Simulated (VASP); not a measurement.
# YSb (Fm-3m) in VASP: a series of runs, part 3 of 3

VASP 6.6.1. Earlier steps stand in the parts before.

**5. Relaxation of cell and atoms, PBE+D3(BJ)**

This run uses another cell than the first one, of 29.28 Å³/atom.

Input file INCAR:

```
SYSTEM = YSb
PREC = Accurate
ENCUT = 600
EDIFF = 1E-6
ISMEAR = 0
SIGMA = 0.1
LREAL = .False.
LASPH = .True.
NELM = 60
ALGO = Normal
ISIF = 3
LWAVE = .False.
LCHARG = .False.
GGA = PE
IVDW = 12
IBRION = 2
NSW = 80
EDIFFG = -0.005
```

Input file KPOINTS:

```
Automatic mesh
0
Gamma
  10 10 10
  0 0 0
```

Input file POSCAR:

```
YSb
1.0
    0.0000000000      3.0822500000      3.0822500000
    3.0822500000      0.0000000000      3.0822500000
    3.0822500000      3.0822500000      0.0000000000
Y Sb
1 1
Direct
    0.5000000000      0.5000000000      0.5000000000
    0.0000000000      0.0000000000      0.0000000000
```

Potentials or basis: VASP PAW PBE potentials, release 64 (Y_sv, Sb).

On the command line:

```sh
$ cat potpaw_PBE.64/Y_sv/POTCAR potpaw_PBE.64/Sb/POTCAR > POTCAR
$ mpirun -np 1 vasp_std > vasp.out
```

OUTCAR:

```text
SYSTEM = YSb
   PREC = Accurate
   ENCUT = 600
   EDIFF = 1E-6
   ISMEAR = 0
   LREAL = .False.
   LASPH = .True.
   NELM = 60
   ISIF = 3
   GGA = PE
   IVDW = 12
   IBRION = 2
   NSW = 80
   EDIFFG = -0.005
 IVDW          = 12

 ion  position               nearest neighbor table
   1  0.500  0.500  0.500-   2 3.08   2 3.08   2 3.08   2 3.08   2 3.08   2 3.08
   2  0.000  0.000  0.000-   1 3.08   1 3.08   1 3.08   1 3.08   1 3.08   1 3.08

  LATTYP: Found a face centered cubic cell.
 ALAT       =     6.1645000000

  Lattice vectors:

 A1 = (   0.0000000000,   3.0822500000,   3.0822500000)
 A2 = (   3.0822500000,   0.0000000000,   3.0822500000)
 A3 = (   3.0822500000,   3.0822500000,   0.0000000000)

Analysis of symmetry for initial positions (statically):
=====================================================================
 Subroutine PRICEL returns:
 Original cell was already a primitive cell.

 Routine SETGRP: Setting up the symmetry group for a
 face centered cubic supercell.

 Subroutine GETGRP returns: Found 48 space group operations
 (whereof 48 operations were pure point group operations)
 out of a pool of 48 trial point group operations.

The static configuration has the point symmetry O_h .

Analysis of symmetry for dynamics (positions and initial velocities):
=====================================================================
 Subroutine PRICEL returns:
 Original cell was already a primitive cell.

 Routine SETGRP: Setting up the symmetry group for a
 face centered cubic supercell.

 Subroutine GETGRP returns: Found 48 space group operations
 (whereof 48 operations were pure point group operations)
 out of a pool of 48 trial point group operations.

The dynamic configuration has the point symmetry O_h .

 Subroutine INISYM returns: Found 48 space group operations
 (whereof 48 operations are pure point group operations),
 and found     1 'primitive' translations

----------------------------------------------------------------------------------------

                                     Primitive cell

  volume of cell :      58.5644

  direct lattice vectors                    reciprocal lattice vectors
     0.000000000  3.082250000  3.082250000    -0.162219158  0.162219158  0.162219158
     3.082250000  0.000000000  3.082250000     0.162219158 -0.162219158  0.162219158
     3.082250000  3.082250000  0.000000000     0.162219158  0.162219158 -0.162219158

  length of vectors
     4.358959753  4.358959753  4.358959753     0.280971824  0.280971824  0.280971824

  position of ions in fractional coordinates (direct lattice)
     0.500000000  0.500000000  0.500000000
     0.000000000  0.000000000  0.000000000

  ion indices of the primitive-cell ions
   primitive index   ion index
                 1           1
                 2           2

----------------------------------------------------------------------------------------

 KPOINTS: Automatic mesh

Automatic generation of k-mesh.
 Grid dimensions read from file:
 generate k-points for:   10   10   10

 Generating k-lattice:

  Cartesian coordinates                     Fractional coordinates (reciprocal lattice)
    -0.016221916  0.016221916  0.016221916     0.100000000  0.000000000  0.000000000
     0.016221916 -0.016221916  0.016221916     0.000000000  0.100000000  0.000000000
     0.016221916  0.016221916 -0.016221916     0.000000000  0.000000000  0.100000000

  Length of vectors
     0.028097182  0.028097182  0.028097182

  Shift w.r.t. Gamma in fractional coordinates (k-lattice)
     0.000000000  0.000000000  0.000000000

 Subroutine IBZKPT returns following result:
 ===========================================

 Found     47 irreducible k-points:

 Following reciprocal coordinates:
            Coordinates               Weight
  0.000000  0.000000  0.000000      1.000000
  0.100000  0.000000  0.000000      8.000000
  0.200000  0.000000  0.000000      8.000000
  0.300000  0.000000  0.000000      8.000000
  0.400000  0.000000  0.000000      8.000000
  0.500000  0.000000  0.000000      4.000000
[... 16 lines left out ...]
  0.300000  0.300000  0.000000      6.000000
  0.400000  0.300000  0.000000     24.000000
 [... further k-points ...]
   k-points           NKPTS =     47   k-points in BZ     NKDIM =     47   number of bands    NBANDS=     12
   number of dos      NEDOS =    301   number of ions     NIONS =      2
   total plane-waves  NPLWV =  46656
   dimension x,y,z NGX =    36 NGY =   36 NGZ =   36
   dimension x,y,z NGXF=    72 NGYF=   72 NGZF=   72
   ions per type =               1   1
   NGX,Y,Z   is equivalent  to a cutoff of  13.73, 13.73, 13.73 a.u.
   NGXF,Y,Z  is equivalent  to a cutoff of  27.46, 27.46, 27.46 a.u.
 SYSTEM =  YSb
   PREC   = accura    normal or accurate (medium, high low for compatibility)
   ISTART =      0    job   : 0-new  1-cont  2-samecut
   ICHARG =      2    charge: 1-file 2-atom 10-const
   ISPIN  =      1    spin polarized calculation?
   LNONCOLLINEAR =      F non collinear calculations
   LSORBIT =      F    spin-orbit coupling
   LASPH  =      T    aspherical Exc in radial PAW
   ENCUT  =  600.0 eV  44.10 Ry    6.64 a.u.   8.71  8.71  8.71*2*pi/ulx,y,z
   NELM   =     60;   NELMIN=  2; NELMDL= -5     # of ELM steps
   EDIFF  = 0.1E-05   stopping-criterion for ELM
   LREAL  =      F    real-space projection
   EDIFFG = -.5E-02   stopping-criterion for IOM
   NSW    =     80    number of steps for IOM
   IBRION =      2    ionic relax: 0-MD 1-quasi-New 2-CG
   NFREE  =      1    steps in history (QN), initial steepest desc. (CG)
   ISIF   =      3    stress and relaxation
   ISYM   =      2    0-nonsym 1-usesym 2-fastsym
   POTIM  = 0.5000    time-step for ionic-motion
   TEBEG  =    0.0;   TEEND  =   0.0 temperature during run
   PSTRESS=    0.0 pullay stress
   NELECT =      16.0000    total number of electrons
   NUPDOWN=      -1.0000    fix difference up-down
   EMIN   =  10.00;   EMAX   =-10.00  energy-range for DOS
   EFERMI =   0.00;   METHOD = LEGACY
   ISMEAR =     0;   SIGMA  =   0.10  broadening in eV -4-tet -1-fermi 0-gaus
   EFERMI_NEDOS =   21; number of points for ismear=-14 and -15
   IALGO  =     38    algorithm
   IMIX   =      4    mixing-type and parameters
     AMIX     =   0.40;   BMIX     =  1.00
     AMIX_MAG =   1.60;   BMIX_MAG =  1.00
  volume/ion in A,a.u.               =      29.28       197.61
  Fermi-wavevector in a.u.,A,eV,Ry     =   1.062275  2.007409 15.353198  1.128428
  Thomas-Fermi vector in A             =   2.197720
   LORBIT       =      0    0 simple, 1 ext, 2 COOP (PROOUT), +10 PAW based schemes
   GGA     = PE    functional components
   LHFCALC =     F    Hartree Fock is set to
   AEXX    =    0.0000 exact exchange contribution
   IVDW    =    12    specifies the selected vdW correction
   LEPSILON=     F    determine dielectric tensor
   LRPA    =     F    only Hartree local field effects (RPA)
 conjugate gradient relaxation of ions
 non-spin polarized calculation
 Gauss-broadening in eV      SIGMA  =   0.10
  energy-cutoff  :      600.00
  volume of cell :       58.56
 maximum number of plane-waves:      1980
   NGX = 17   NGY = 17   NGZ = 17

--------------------------------------- Ionic step        1  -------------------------------------------

 number of electron      16.0000000 magnetization

 Free energy of the ion-electron system (eV)
  ---------------------------------------------------
  ext. energy  EPLUGINS =         0.00000000
  ---------------------------------------------------
  free energy    TOTEN  =       -12.91229329 eV

  energy without entropy =      -12.90976718  energy(sigma->0) =      -12.91103023

------------------------ aborting loop because EDIFF is reached ----------------------------------------

 Edisp (eV)   -0.86383

 E8    (eV) :    -0.4288
[... 71 lines left out ...]
--------------------------------------- Ionic step        3  -------------------------------------------

 number of electron      16.0000001 magnetization

 Free energy of the ion-electron system (eV)
  ---------------------------------------------------
  ext. energy  EPLUGINS =         0.00000000
  ---------------------------------------------------
  free energy    TOTEN  =       -12.89907745 eV

  energy without entropy =      -12.89655346  energy(sigma->0) =      -12.89781545

 E-fermi :   5.4467     XC(G=0):  -9.8039

 val. band max:        5.3031949090   @ k =   0.3000   0.3000   0.0000
 cond. band min:       5.4562563111   @ k =   0.1000   0.0000   0.0000
 fundamental gap:      0.1530614020
 Fermi energy:         5.4467382679

 k-point     1 :       0.0000    0.0000    0.0000
  band No.  band energies     occupation
      1     -37.4004      2.00000
      2     -17.3705      2.00000
      3     -17.3705      2.00000
      4     -17.3705      2.00000
      5      -4.5798      2.00000
      6       6.1774      0.00000
      7       6.1774      0.00000
      8       6.1774      0.00000
      9       6.4739      0.00000
     10       6.4739      0.00000
     11       6.4739      0.00000
     12       7.1081      0.00000
[... 331 lines left out ...]
 k-point    24 :       0.4000    0.3000    0.0000
  band No.  band energies     occupation
      1     -37.3938      2.00000
      2     -17.4476      2.00000
      3     -17.4016      2.00000
      4     -17.3986      2.00000
      5      -3.4680      2.00000
      6       2.3014      2.00000
      7       4.1051      2.00000
      8       4.5276      2.00000
      9       5.6513      0.00381
     10       8.0067      0.00000
     11       8.8934      0.00000
     12       9.1298      0.00000

 [... further k-points ...]

------------------------ aborting loop because EDIFF is reached ----------------------------------------

 Edisp (eV)   -0.88145

 E8    (eV) :    -0.4375
[... 25 lines left out ...]
  FREE ENERGIE OF THE ION-ELECTRON SYSTEM (eV)
  ---------------------------------------------------
  free  energy   TOTEN  =       -13.7805288704 eV

  energy  without entropy=      -13.7780048766  energy(sigma->0) =      -13.77926687

 reached required accuracy - stopping structural energy minimisation
```

It took 1.9 min on 1 thread of Intel Xeon 8259CL, shared host; peak memory 0.27 GiB.

What came out:

```
Free energy                           : -13.7805 eV
Relaxed volume                        : 28.71 Å³/atom
Relaxed cell                          : a = 4.330 Å, b = 4.330 Å, c = 4.330 Å, α = 60.00°, β = 60.00°, γ = 60.00°
Space group after relaxing (to 0.1 Å) : Fm-3m (No. 225)
Energy gained by relaxing             : 2.2 meV/atom
Ionic steps                           : 3
Pressure after relaxing               : 0.0 GPa
Band gap on the k mesh                : zero (bands 8 and 9 overlap by 1.30 eV)
Dispersion energy per atom            : -0.441 eV
```

The path:
| step | energy change (eV) | largest force (eV/Å) | pressure (GPa) | volume (Å³) |
| --- | --- | --- | --- | --- |
| 1 | 0.0000 | 0.0000 | -1.22 | 58.56 |
| 2 | -0.0025 | 0.0000 | 0.84 | 56.70 |
| 3 | -0.0044 | 0.0000 | 0.01 | 57.42 |

Final structure:
```xyz
2
Lattice="0.0000 3.0621 3.0621 3.0621 0.0000 3.0621 3.0621 3.0621 0.0000" Properties=species:S:1:pos:R:3 pbc="T T T"
Y     3.0621    3.0621    3.0621
Sb    0.0000    0.0000    0.0000
```

Levels at points of the mesh, in eV from the Fermi level:
| k point | band 4 | band 5 | band 6 | band 7 | band 8 | band 9 | band 10 | band 11 | band 12 |
| --- | --- | --- | --- | --- | --- | --- | --- | --- | --- |
| (0.00, 0.00, 0.00) | -22.82 | -10.03 | 0.73 | 0.73 | 0.73 | 1.03 | 1.03 | 1.03 | 1.66 |
| (0.50, 0.00, 0.00) | -22.82 | -8.47 | -4.36 | -1.90 | -1.90 | 2.90 | 2.90 | 3.18 | 3.36 |
| (0.50, 0.50, 0.00) | -22.86 | -8.81 | -3.00 | -0.78 | -0.78 | -0.57 | 2.52 | 2.98 | 3.60 |

Caveat: spin-orbit coupling is left out, which moves the levels of the heavy elements.

**6. The runs side by side**

| task | level | cell | cutoff (eV) | gap on the mesh (eV) | pressure (GPa) | relaxed volume (Å³/atom) |
| --- | --- | --- | --- | --- | --- | --- |
| single point | BLYP+D3(BJ) | a = 4.324 Å, angles 60.0°, 2 atoms | 520 | none | 0.2 | - |
| relaxation of cell and atoms | BLYP+D3(BJ) | relaxed from a = 4.359 Å, angles 60.0°, 2 atoms | 600 | none | 0.0 | 28.69 |
| single point | PBE+D3(BJ) | a = 4.330 Å, angles 60.0°, 2 atoms | 520 | none | 0.0 | - |
| relaxation of cell and atoms | PBE+D3(BJ) | relaxed from a = 4.359 Å, angles 60.0°, 2 atoms | 600 | none | 0.0 | 28.71 |

Alike in all rows: potentials or basis VASP PAW PBE potentials, release 64 (Y_sv, Sb); no spin polarisation; k mesh 10 × 10 × 10; smearing gaussian 0.1 eV.

Caveats: spin-orbit coupling is left out, which moves the levels of the heavy elements; the dispersion term is far too large for a dense solid, which distorts pressure and volume (at least some runs); the PAW data sets were made with another functional, which shifts forces and pressure a little (at least some runs).

Total energies depend on the potentials used, so only differences within one code and one set of settings carry meaning.

The gap in the log of VASP goes by the Fermi energy; the results here count the filled bands.